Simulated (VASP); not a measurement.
Write the native input for VASP 6.6.1 that does the following.

* Task: electric field gradients
* Functional: PBE
* Potentials or basis: VASP PAW PBE potentials, release 64 (H, Br, N)
* Cutoff: 520 eV
* k mesh: 4 × 4 × 4
* Occupations: gaussian, width 0.01 eV
* Spin: no spin polarisation
* Dipole correction: no
* Further INCAR settings: LREAL = Auto; ALGO = Fast; EDIFF = 1e-08; NBANDS = 50

The structure of H4BrN lies in POSCAR:

```
H4BrN
1.0
   -4.0000000000      4.0000000000      4.0000000000
    4.0000000000     -4.0000000000      4.0000000000
    4.0000000000      4.0000000000     -4.0000000000
H Br N
16 4 4
Direct
    0.1503031953      0.1503031953      0.1503031953
    0.6503031953      0.6503031953      0.1503031953
    0.6503031953      0.1503031953      0.6503031953
    0.1503031953      0.6503031953      0.6503031953
    0.8496968047      0.5000000000      0.5000000000
    0.3496968047      0.0000000000      0.5000000000
    0.3496968047      0.5000000000      0.0000000000
    0.8496968047      0.0000000000      0.0000000000
    0.5000000000      0.5000000000      0.8496968047
    0.0000000000      0.0000000000      0.8496968047
    0.0000000000      0.5000000000      0.3496968047
    0.5000000000      0.0000000000      0.3496968047
    0.5000000000      0.8496968047      0.5000000000
    0.0000000000      0.3496968047      0.5000000000
    0.0000000000      0.8496968047      0.0000000000
    0.5000000000      0.3496968047      0.0000000000
    0.5000000000      0.5000000000      0.5000000000
    0.0000000000      0.0000000000      0.5000000000
    0.0000000000      0.5000000000      0.0000000000
    0.5000000000      0.0000000000      0.0000000000
    0.0000000000      0.0000000000      0.0000000000
    0.5000000000      0.5000000000      0.0000000000
    0.5000000000      0.0000000000      0.5000000000
    0.0000000000      0.5000000000      0.5000000000
```

The cell comes from a database or a generator and needn't be the stable form of this composition.

The input as run:

INCAR

```
PREC = Accurate
ENCUT = 520
EDIFF = 1E-8
ISMEAR = 0
SIGMA = 0.01
LREAL = Auto
LASPH = T
NELM = 100
ALGO = Fast
ISIF = 2
LWAVE = F
LCHARG = F
GGA = PE
LEFG = T
NBANDS = 50
```

KPOINTS

```
Automatic mesh
0
Gamma
  4 4 4
```

Potentials or basis: VASP PAW PBE potentials, release 64 (H, Br, N).

The run is started by

```console
$ cat potpaw_PBE.64/H/POTCAR potpaw_PBE.64/Br/POTCAR potpaw_PBE.64/N/POTCAR > POTCAR
$ mpirun -np 1 vasp_std > vasp.out
```

Results of the run:

```
Pressure               : 1.0 GPa
Band gap on the k mesh : 4.22 eV
```

It took 4.3 min on 1 thread of Intel(R) Xeon(R) Platinum 8559C (Emerald Rapids), with other jobs on the host, peak memory 0.41 GiB.
